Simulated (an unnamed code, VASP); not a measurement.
# V (bcc) in two plane-wave programs

Wanted: the spread between two codes on one cell, functional and k mesh. The cell is taken from a series of runs on this material, whose earlier steps may have relaxed, scaled, displaced or heated it; both programs get it as it stands.

Calculated with the unnamed code; plane waves, with VASP 6.6.1 beside it; B3LYP.

**1. The starting structure**

It takes space group Im-3m (No. 229, cubic). Conventional cell: a = 2.959 Å, b = 2.959 Å, c = 2.959 Å, α = 90.00°, β = 90.00°, γ = 90.00°. Nearest to V lie 8 V at 2.56 Å.

As a file:

```xyz
1
Lattice="-1.4793 1.4793 1.4793 1.4793 -1.4793 1.4793 1.4793 1.4793 -1.4793" Properties=species:S:1:pos:R:3 pbc="T T T"
V     0.0000    0.0000    0.0000
```

**2. VASP: single point, B3LYP**

With cell and atoms fixed, the geometry can't cause a difference; cores, projectors, grids and the points listed under the comparison can.

Lines of VASP's logs that name or quote its potential files are left out.

The run reads the wave functions of an earlier VASP run, which isn't shown here.

Contents of INCAR:

```
SYSTEM = V
PREC = Accurate
ENCUT = 400
EDIFF = 1E-06
NELM = 100
ISMEAR = -1
SIGMA = 0.05
LREAL = .FALSE.
ALGO = Normal
LHFCALC = .TRUE.
AEXX = 0.2
GGA = B3
AGGAX = 0.72
AGGAC = 0.81
ALDAC = 0.19
LASPH = .TRUE.
NBANDS = 12
PRECFOCK = Fast
LORBIT = 11
LWAVE = .FALSE.
LCHARG = .FALSE.
KPAR = 8
ISIF = 2
```

Contents of POSCAR:

```
V
1.0
   -1.4793265109      1.4793265109      1.4793265109
    1.4793265109     -1.4793265109      1.4793265109
    1.4793265109      1.4793265109     -1.4793265109
V
1
Direct
    0.0000000000      0.0000000000      0.0000000000
```

Contents of KPOINTS:

```
Automatic mesh
0
Gamma
11 11 11
0 0 0
```

PAW data sets: V_sv (PBE family, release 64).

Launch:

```console
$ mpirun -np 8 vasp_std
```

Numbers of over 12 decimals in the logs are rounded to 6 here.

The log of the run:

```text
[banner, memory and clock lines left out]
running    8 mpi-ranks, on    1 nodes
 distrk:  each k-point on    1 cores,    8 groups
 distr:  one band on    1 cores,    1 groups

 POSCAR found type information on POSCAR V
 POSCAR found :  1 types and       1 ions
|                                                                             |
|           W    W    AA    RRRRR   N    N  II  N    N   GGGG   !!!           |
|           W    W   A  A   R    R  NN   N  II  NN   N  G    G  !!!           |
|           W    W  A    A  R    R  N N  N  II  N N  N  G       !!!           |
|           W WW W  AAAAAA  RRRRR   N  N N  II  N  N N  G  GGG   !            |
|           WW  WW  A    A  R   R   N   NN  II  N   NN  G    G                |
|           W    W  A    A  R    R  N    N  II  N    N   GGGG   !!!           |
|                                                                             |
|     For optimal performance we recommend to set                             |
|       NCORE = 2 up to number-of-cores-per-socket                            |
|     NCORE specifies how many cores store one orbital (NPAR=cpu/NCORE).      |
|     This setting can greatly improve the performance of VASP for DFT.       |
|     The default, NCORE=1 might be grossly inefficient on modern             |
|     multi-core architectures or massively parallel machines. Do your        |
|     Unfortunately you need to use the default for GW and RPA                |
|     calculations (for HF NCORE is supported but not extensively tested      |
|     yet).                                                                   |
|                                                                             |

|                                                                             |
|               ----> ADVICE to this user running VASP <----                  |
|                                                                             |
|     You enforced a specific xc type in the INCAR file but a different       |
|     [... a line on the potential file left out ...]
|     I HOPE YOU KNOW WHAT YOU ARE DOING!                                     |
|                                                                             |

 LDA part: xc-table for (Slater(with rela. corr.)+VWN3), standard interpolation
 found WAVECAR, reading the header
 POSCAR, INCAR and KPOINTS ok, starting setup
 FFT: planning ... GRIDC
 FFT: planning ... GRID_SOFT
 FFT: planning ... GRID
 reading WAVECAR
 the WAVECAR file was read successfully
 initial charge from wavefunction
 entering main loop
       N       E                     dE             d eps       ncg     rms          rms(c)
DAV:   1    -0.103139633376E+02   -0.10314E+02   -0.19189E-01  1360   0.585E+00    0.206E+00
DAV:   2    -0.103097690899E+02    0.41942E-02   -0.14086E-02  1360   0.194E+00    0.808E-01
DAV:   3    -0.103101357101E+02   -0.36662E-03   -0.23514E-03  1432   0.716E-01    0.275E-01
DAV:   4    -0.103103793640E+02   -0.24365E-03   -0.12486E-04  1376   0.105E-01    0.163E-01
DAV:   5    -0.103103973305E+02   -0.17966E-04   -0.35540E-05  1420   0.909E-02    0.118E-01
DAV:   6    -0.103104017415E+02   -0.44110E-05   -0.44891E-06  1416   0.313E-02    0.787E-02
DAV:   7    -0.103104031135E+02   -0.13720E-05   -0.28002E-07   704   0.573E-03    0.484E-02
DAV:   8    -0.103104036887E+02   -0.57521E-06   -0.73923E-08   692   0.374E-03
   1 F= -.10310404E+02 E0= -.10309419E+02  d E =-.196954E-02
```

From OUTCAR (step 2):

```text
ion  position               nearest neighbor table
   1  0.000  0.000  0.000-

  LATTYP: Found a body centered cubic cell.
 ALAT       =     2.9586530218

 Subroutine GETGRP returns: Found 48 space group operations
 (whereof 48 operations were pure point group operations)

The static configuration has the point symmetry O_h .

 Found     56 irreducible k-points:

   k-points           NKPTS =     56   k-points in BZ     NKDIM =   1331   number of bands    NBANDS=     12

   dimension x,y,z NGX =    18 NGY =   18 NGZ =   18
   dimension x,y,z NGXF=    36 NGYF=   36 NGZF=   36

   ENCUT  =  400.0 eV  29.40 Ry    5.42 a.u.   4.18  4.18  4.18*2*pi/ulx,y,z

   NELECT =      13.0000    total number of electrons

 k-points in reciprocal lattice and weights: Automatic mesh
   0.00000000  0.00000000  0.00000000       0.001
   0.09090909  0.00000000  0.00000000       0.009
   0.18181818  0.00000000  0.00000000       0.009
   0.27272727  0.00000000  0.00000000       0.009
   0.36363636  0.00000000  0.00000000       0.009
   0.45454545  0.00000000  0.00000000       0.009
   0.09090909  0.09090909  0.00000000       0.018
   0.18181818  0.09090909  0.00000000       0.036
   0.27272727  0.09090909  0.00000000       0.036
[...]
-0.45454545 -0.45454545  0.36363636       0.006
  -0.45454545  0.45454545  0.45454545       0.005

  exchange ACFDT corr.  =         0.00000000  see jH, gK, PRB 81, 115126

 average (electrostatic) potential at core
       1 -64.3117

 E-fermi :  10.3047

 k-point     1 :       0.0000    0.0000    0.0000
  band No.  band energies     occupation
      1     -57.4853      2.00000
      2     -29.5108      2.00000
      3     -29.5107      2.00000
      4     -29.5107      2.00000
      5       2.6191      2.00000
      6      11.3115      0.00000
      7      11.3115      0.00000
      8      11.3115      0.00000
      9      13.9577      0.00000
     10      13.9578      0.00000
    ...

 k-point     2 :       0.0909    0.0000    0.0000
  band No.  band energies     occupation
      1     -57.4659      2.00000
      2     -29.6041      2.00000
      3     -29.5380      2.00000
      4     -29.5112      2.00000
      5       2.9997      2.00000
      6      11.0693      0.00000
      7      11.2250      0.00000
      8      11.5816      0.00000
      9      13.7575      0.00000
     10      13.9570      0.00000
    ...

 k-point     3 :       0.1818    0.0000    0.0000
  band No.  band energies     occupation
    ...
      2     -29.8487      2.00000
      3     -29.6103      2.00000
      4     -29.5121      2.00000
      5       4.0434      2.00000
      6      10.1424      1.92515
      7      10.8146      0.00007
      8      12.3433      0.00000
      9      13.4858      0.00000
     10      13.9735      0.00000
     11      30.4743      0.00000
    ...

  Total        0.4326452      0.4326452      0.4326452     -0.0000000      0.0000000     -0.0000000
  in kB       53.5291568     53.5291568     53.5291568     -0.0000000      0.0000000     -0.0000000
  external PRESSURE =      53.5291568 kB  Pullay stress =       0.0000000 kB

  energy-cutoff  :      400.00
  volume of cell :       12.95
      direct lattice vectors                 reciprocal lattice vectors
    -1.479326511  1.479326511  1.479326511     0.000000000  0.337991644  0.337991644
     1.479326511 -1.479326511  1.479326511     0.337991644  0.000000000  0.337991644
     1.479326511  1.479326511 -1.479326511     0.337991644  0.337991644  0.000000000

 POSITION                                       TOTAL-FORCE (eV/Angst)
 -----------------------------------------------------------------------------------
      0.00000      0.00000      0.00000        -0.000000      0.000000      0.000000
 -----------------------------------------------------------------------------------
    total drift:                               -0.000000     -0.000000      0.000000

  FREE ENERGIE OF THE ION-ELECTRON SYSTEM (eV)
  ---------------------------------------------------
  free  energy   TOTEN  =       -10.3104036887 eV

  energy  without entropy=      -10.3084341515  energy(sigma->0) =      -10.30941892

 total charge
# of ion       s       p       d       tot
------------------------------------------
    1        2.358   6.247   3.124  11.729

[... 3 further parts left out ...]
```

This run has no spin polarisation, so a moment on V, if there is one, isn't seen. Its electron count is odd, so without a moment it is a metal by construction.

(Continued in part 2 of 2.)

[Lines on the potential files, build, host, timing and source positions are cut from VASP's logs without a mark.]

[Logs are printed without paths, hosts, clocks, repeated set-up lines and the standing remarks that a program may print on its own settings, such as how far it seeks lower states.]

[Hosts, paths, dates, database ids (printed as entryN), source tags and the programs' standing remarks are cut or masked in the printed files.]

[VASP runs that did not converge can be left out without a line of their own.]
